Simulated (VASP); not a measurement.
# HoO (P-6m2) in VASP: notebook, part 3 of 3

VASP 6.6.1.

## 6. Single point, PBE+D3(BJ)

File INCAR:

```
SYSTEM = HoO
PREC = Accurate ; ENCUT = 600
EDIFF = 1E-6 ; ISMEAR = 0
SIGMA = 0.1 ; LREAL = .False.
LASPH = .True. ; NELM = 200
ALGO = Normal ; ISIF = 2
LWAVE = .False. ; LCHARG = .False.
GGA = PE ; IVDW = 12
NBANDS = 14 ; GGA_COMPAT = .False.
LMAXMIX = 6
```

File KPOINTS:

```
Automatic mesh
0
Gamma
  18 18 18
  0 0 0
```

File POSCAR:

```
HoO
1.0
    3.2394749067      0.0000000000      0.0000000000
   -1.6197374534      2.8054675641      0.0000000000
    0.0000000000      0.0000000000      3.0994368383
Ho O
1 1
Direct
    0.0000000000      0.0000000000      0.0000000000
    0.6666666667      0.3333333333      0.5000000000
```

Potentials or basis: VASP PAW PBE potentials, release 64 (Ho_3, O), 4f in core.

On the command line:

```console
$ cat potpaw_PBE.64/Ho_3/POTCAR potpaw_PBE.64/O/POTCAR > POTCAR
$ mpirun -np 1 vasp_std > vasp.out
```

OUTCAR:

```text
SYSTEM = HoO
   PREC = Accurate
   ENCUT = 600
   EDIFF = 1E-6
   ISMEAR = 0
   LREAL = .False.
   LASPH = .True.
   NELM = 200
   ISIF = 2
   GGA = PE
   IVDW = 12
 IVDW          = 12

 ion  position               nearest neighbor table
   1  0.000  0.000  0.000-   2 2.43   2 2.43   2 2.43   2 2.43   2 2.43   2 2.43
   2  0.667  0.333  0.500-   1 2.43   1 2.43   1 2.43   1 2.43   1 2.43   1 2.43

  LATTYP: Found a hexagonal cell.
 ALAT       =     3.2394749067
 C/A-ratio  =     0.9567713681

  Lattice vectors:
[... 598 lines left out ...]

 Edisp (eV)   -0.59666

 E8    (eV) :    -0.2890

  FORCE on cell =-STRESS in cart. coord.  units (eV):
  Direction    XX          YY          ZZ          XY          YZ          ZX
  --------------------------------------------------------------------------------------
  -------------------------------------------------------------------------------------
  Total      -0.48513    -0.48513    -0.44830     0.00000     0.00000     0.00000
  in kB     -27.59353   -27.59353   -25.49848     0.00000     0.00000     0.00000
  external pressure =      -26.90 kB  Pullay stress =        0.00 kB

 VOLUME and BASIS-vectors are now :
 -----------------------------------------------------------------------------
  energy-cutoff  :      600.00
  volume of cell :       28.17
      direct lattice vectors                 reciprocal lattice vectors
     3.239474907  0.000000000  0.000000000     0.308692004  0.178223411  0.000000000
    -1.619737453  2.805467564  0.000000000     0.000000000  0.356446823  0.000000000
     0.000000000  0.000000000  3.099436838     0.000000000  0.000000000  0.322639257

 POSITION                                       TOTAL-FORCE (eV/Angst)
 -----------------------------------------------------------------------------------
      0.00000      0.00000      0.00000         0.000000     -0.000000      0.000000
      1.61974      0.93516      1.54972        -0.000000      0.000000      0.000000
 -----------------------------------------------------------------------------------
    total drift:                               -0.000001      0.000000      0.000000

  FREE ENERGIE OF THE ION-ELECTRON SYSTEM (eV)
  ---------------------------------------------------
  free  energy   TOTEN  =       -15.1288729527 eV

  energy  without entropy=      -15.1191594257  energy(sigma->0) =      -15.12401619
```

OSZICAR:

```text
N       E                     dE             d eps       ncg     rms          rms(c)
DAV:   1     0.813682941579E+02    0.81368E+02   -0.73210E+03 12040   0.115E+03
DAV:   2    -0.101500417857E+02   -0.91518E+02   -0.81833E+02 15892   0.324E+02
DAV:   3    -0.157387540057E+02   -0.55887E+01   -0.54933E+01 15270   0.751E+01
DAV:   4    -0.157711498893E+02   -0.32396E-01   -0.32323E-01 13676   0.460E+00
DAV:   5    -0.157715785121E+02   -0.42862E-03   -0.42861E-03 14326   0.537E-01    0.220E+01
DAV:   6    -0.145962298827E+02    0.11753E+01   -0.45074E+00 16106   0.221E+01    0.184E+01
DAV:   7    -0.145261126139E+02    0.70117E-01   -0.29005E-01 15606   0.499E+00    0.114E+01
DAV:   8    -0.145329959404E+02   -0.68833E-02   -0.53264E-02 16216   0.288E+00    0.131E+00
DAV:   9    -0.145321484668E+02    0.84747E-03   -0.22177E-03 14612   0.460E-01    0.170E-01
DAV:  10    -0.145322154511E+02   -0.66984E-04   -0.32019E-04 16194   0.201E-01    0.325E-02
DAV:  11    -0.145322152857E+02    0.16539E-06   -0.12683E-05 13402   0.414E-02    0.128E-02
DAV:  12    -0.145322173154E+02   -0.20297E-05   -0.46358E-06 15150   0.196E-02    0.151E-03
DAV:  13    -0.145322173965E+02   -0.81063E-07   -0.49328E-08  6044   0.291E-03
   1 F= -.15128873E+02 E0= -.15124016E+02  d E =-.971353E-02
```

stdout:

```text
POSCAR found type information on POSCAR HoO
 POSCAR found :  2 types and       2 ions
 scaLAPACK will be used
 LDA part: xc-table for (Slater+PW92), standard interpolation
 POSCAR, INCAR and KPOINTS ok, starting setup
 FFT: planning ... GRIDC
 FFT: planning ... GRID_SOFT
 FFT: planning ... GRID
 WAVECAR not read
 entering main loop
```

Run time: 70 s. Hardware: 1 thread of Intel Xeon 6975P-C (Granite Rapids), shared host; peak memory 0.33 GiB.

Results:

```yaml
Free_energy: -15.1289 eV
Pressure: -2.7 GPa
Band_gap_on_the_k_mesh: zero (an odd number of electrons rules out a gap without spin polarisation)
Dispersion_energy_per_atom: -0.298 eV
```

Stress tensor (GPa, compression positive):
```
-2.76  0.00  0.00
 0.00 -2.76  0.00
 0.00  0.00 -2.55
```

Levels at points of the mesh, in eV from the Fermi level:
```csv
k point,band 4,band 5,band 6,band 7,band 8,band 9,band 10,band 11
"(0.00, 0.00, 0.00)",-20.24,-5.14,-5.14,-4.41,-2.13,-0.15,3.57,3.57
"(0.50, 0.00, 0.00)",-19.08,-7.13,-5.40,-4.64,-1.41,3.09,5.28,5.36
"(0.00, 0.00, 0.50)",-18.65,-7.71,-4.91,-4.91,1.64,1.97,1.97,4.12
"(0.50, 0.00, 0.50)",-19.64,-6.45,-6.01,-5.81,0.55,2.70,6.13,7.20
```

Caveat: three body term missing; spin-orbit coupling is left out, which moves the levels of the heavy elements; the 4f electrons are frozen in the core, so they carry no moment and show no levels; an odd number of electrons without spin polarisation forces a metal; a magnetic or distorted state may lie lower; the run has no spin polarisation. With open d or f shells a metallic result of PBE can be an artefact of self-interaction; +U or a hybrid may open a gap.

## 7. Relaxation of cell and atoms, PBE

File INCAR:

```
SYSTEM = HoO
PREC = Accurate
ENCUT = 600
EDIFF = 1E-7
ISMEAR = 0
SIGMA = 0.1
LREAL = .FALSE.
LASPH = .TRUE.
NELM = 200
ALGO = Normal
ISIF = 3
LWAVE = .FALSE.
LCHARG = .FALSE.
GGA = PE
IBRION = 2
NSW = 100
EDIFFG = -0.01
GGA_COMPAT = .FALSE.
NELMIN = 4
LMAXMIX = 6
```

File KPOINTS:

```
Automatic mesh
0
G
  18 18 18
  0 0 0
```

File POSCAR:

```
HoO
1.0
    3.2503665762      0.0000000000      0.0000000000
   -1.6251832881      2.8149000266      0.0000000000
    0.0000000000      0.0000000000      3.0790591363
Ho O
1 1
Direct
    0.0000000000      0.0000000000      0.0000000000
    0.6666666667      0.3333333333      0.5000000000
```

Potentials or basis: VASP PAW PBE potentials, release 64 (Ho_3, O), 4f in core.

On the command line:

```console
$ cat potpaw_PBE.64/Ho_3/POTCAR potpaw_PBE.64/O/POTCAR > POTCAR
$ mpirun -np 1 vasp_std > vasp.out
```

OUTCAR:

```text
SYSTEM = HoO
   PREC = Accurate
   ENCUT = 600
   EDIFF = 1E-7
   ISMEAR = 0
   LREAL = .FALSE.
   LASPH = .TRUE.
   NELM = 200
   ISIF = 3
   GGA = PE
   IBRION = 2
   NSW = 100
   EDIFFG = -0.01
   NELMIN = 4

 ion  position               nearest neighbor table
   1  0.000  0.000  0.000-   2 2.43   2 2.43   2 2.43   2 2.43   2 2.43   2 2.43
   2  0.667  0.333  0.500-   1 2.43   1 2.43   1 2.43   1 2.43   1 2.43   1 2.43

  LATTYP: Found a hexagonal cell.
 ALAT       =     3.2503665762
 C/A-ratio  =     0.9472959631

  Lattice vectors:

 A1 = (   3.2503665762,   0.0000000000,   0.0000000000)
 A2 = (  -1.6251832881,   2.8149000266,   0.0000000000)
 A3 = (   0.0000000000,   0.0000000000,   3.0790591363)

Analysis of symmetry for initial positions (statically):
=====================================================================
 Subroutine PRICEL returns:
 Original cell was already a primitive cell.

 Routine SETGRP: Setting up the symmetry group for a
 hexagonal supercell.

 Subroutine GETGRP returns: Found 12 space group operations
 (whereof 12 operations were pure point group operations)
 out of a pool of 24 trial point group operations.

The static configuration has the point symmetry D_3h.

Analysis of symmetry for dynamics (positions and initial velocities):
=====================================================================
[... 267 lines left out ...]

 number of electron      14.9999999 magnetization

 Free energy of the ion-electron system (eV)
  ---------------------------------------------------
  ext. energy  EPLUGINS =         0.00000000
  ---------------------------------------------------
  free energy    TOTEN  =       -14.53262929 eV

  energy without entropy =      -14.52282201  energy(sigma->0) =      -14.52772565

 E-fermi :   6.0606     XC(G=0): -11.5777

 val. band max:        6.0559361429   @ k =   0.3889   0.0556   0.2778
 cond. band min:       6.0664019755   @ k =   0.1111   0.1111   0.3333
 fundamental gap:      0.0104658326
 Fermi energy:         6.0606292774

 k-point     1 :       0.0000    0.0000    0.0000
  band No.  band energies     occupation
      1     -17.8925      2.00000
      2     -17.8874      2.00000
      3     -17.8874      2.00000
      4     -14.1481      2.00000
      5       0.9455      2.00000
      6       0.9455      2.00000
      7       1.6656      2.00000
      8       3.9430      2.00000
      9       5.8888      1.98487
     10       9.6104      0.00000
     11       9.6104      0.00000
[... 309 lines left out ...]
 k-point    24 :       0.3889    0.1111    0.0000
  band No.  band energies     occupation
      1     -19.3024      2.00000
      2     -18.2660      2.00000
      3     -17.7137      2.00000
      4     -12.9847      2.00000
      5      -0.8984      2.00000
      6       0.7041      2.00000
      7       1.2284      2.00000
      8       5.1001      2.00000
      9       8.8547      0.00000
     10      10.4123      0.00000
     11      10.6051      0.00000

 [... further k-points ...]

------------------------ aborting loop because EDIFF is reached ----------------------------------------

  FORCE on cell =-STRESS in cart. coord.  units (eV):
  Direction    XX          YY          ZZ          XY          YZ          ZX
  --------------------------------------------------------------------------------------
  -------------------------------------------------------------------------------------
  Total        0.0014747      0.0014747     -0.0002651      0.0000000     -0.0000000      0.0000000
  in kB        0.0833867      0.0833867     -0.0149902      0.0000000     -0.0000000      0.0000000
  external PRESSURE =       0.0505944 kB  Pullay stress =       0.0000000 kB
[... 17 lines left out ...]
  FREE ENERGIE OF THE ION-ELECTRON SYSTEM (eV)
  ---------------------------------------------------
  free  energy   TOTEN  =       -14.5326292895 eV

  energy  without entropy=      -14.5228220113  energy(sigma->0) =      -14.52772565

 reached required accuracy - stopping structural energy minimisation
```

CONTCAR:

```text
HoO
   1.00000000000000
     3.2458853621440258   -0.0000000000000000    0.0000000000000000
    -1.6229426810720129    2.8110191813877350   -0.0000000000000000
     0.0000000000000000   -0.0000000000000000    3.1055080013504699
  Ho              O
     1     1
Direct
     1.0000000000000000    0.0000000000000000    0.0000000000000000
     0.6666666667000030    0.3333333332999970    0.5000000000000000

  0.00000000E+00  0.00000000E+00  0.00000000E+00
  0.00000000E+00  0.00000000E+00  0.00000000E+00
```

It took 2.6 min on 1 thread of Intel Xeon 6975P-C (Granite Rapids), shared host; peak memory 0.31 GiB.

Results:

- Free energy: -14.5326 eV
- Relaxed volume: 14.17 Å³/atom
- Relaxed cell: a = 3.246 Å, b = 3.246 Å, c = 3.106 Å, α = 90.00°, β = 90.00°, γ = 120.00°
- Space group after relaxing (to 0.1 Å): P-6m2 (No. 187)
- Energy gained by relaxing: 0.8 meV/atom
- Ionic steps: 4
- Pressure after relaxing: 0.0 GPa
- Band gap on the k mesh: zero (an odd number of electrons rules out a gap without spin polarisation)

The path:
```
step  energy change (eV)  largest force (eV/Å)  pressure (GPa)  volume (Å³)
   1              0.0000                0.0000            0.90        28.17
   2             -0.0012                0.0000           -0.71        28.49
   3             -0.0014                0.0000           -0.33        28.41
   4             -0.0016                0.0000            0.01        28.34
```

Final structure:
```
Ho O
1.0
     3.24589    0.00000    0.00000
    -1.62294    2.81102    0.00000
     0.00000    0.00000    3.10551
Ho O
1 1
Direct
  0.00000 0.00000 0.00000
  0.66667 0.33333 0.50000
```

Caveat: spin-orbit coupling is left out, which moves the levels of the heavy elements; the 4f electrons are frozen in the core, so they carry no moment and show no levels; an odd number of electrons without spin polarisation forces a metal; a magnetic or distorted state may lie lower; the run has no spin polarisation. Spin polarisation is off, so any magnetic state and its effect on volume and gap are missing.

## 8. Overview

| task | level | cell | k mesh | gap on the mesh (eV) | pressure (GPa) | relaxed volume (Å³/atom) |
| --- | --- | --- | --- | --- | --- | --- |
| single point | PBE | a = 3.250, b = 3.250, c = 3.079 Å, angles 90.0, 90.0, 120.0°, 2 atoms | 6 × 6 × 6 | none | 0.9 | - |
| relaxation of cell and atoms | PBE | relaxed from a = 3.155, b = 3.155, c = 4.204 Å, angles 90.0, 90.0, 120.0°, 2 atoms | 6 × 6 × 4 | none | -0.1 | 14.23 |
| relaxation of cell and atoms | PBE | relaxed from a = 3.247, b = 3.247, c = 3.097 Å, angles 90.0, 90.0, 120.0°, 2 atoms | 6 × 6 × 6 | none | -0.2 | 14.20 |
| single point | PBE | a = 3.239, b = 3.239, c = 3.099 Å, angles 90.0, 90.0, 120.0°, 2 atoms | 18 × 18 × 18 | none | 0.8 | - |
| single point | PBE+D3(BJ) | a = 3.239, b = 3.239, c = 3.099 Å, angles 90.0, 90.0, 120.0°, 2 atoms | 18 × 18 × 18 | none | -2.7 | - |
| relaxation of cell and atoms | PBE | relaxed from a = 3.250, b = 3.250, c = 3.079 Å, angles 90.0, 90.0, 120.0°, 2 atoms | 18 × 18 × 18 | none | 0.0 | 14.17 |

Alike in all rows: potentials or basis VASP PAW PBE potentials, release 64 (Ho_3, O), 4f in core; no spin polarisation; cutoff (eV) 600; smearing gaussian 0.1 eV.

Caveats: some runs use coarse meshes; spin-orbit coupling is left out, which moves the levels of the heavy elements; the 4f electrons are frozen in the core, so they carry no moment and show no levels; an odd number of electrons without spin polarisation forces a metal; a magnetic or distorted state may lie lower; the run has no spin polarisation; the volume moved by over 15 % at a fixed basis, so the end points are rough (at least some runs); three body term missing (at least some runs).

Absolute energies hang on the potentials; compare differences alone.

The gap in the log of VASP goes by the Fermi energy; the results here count the filled bands.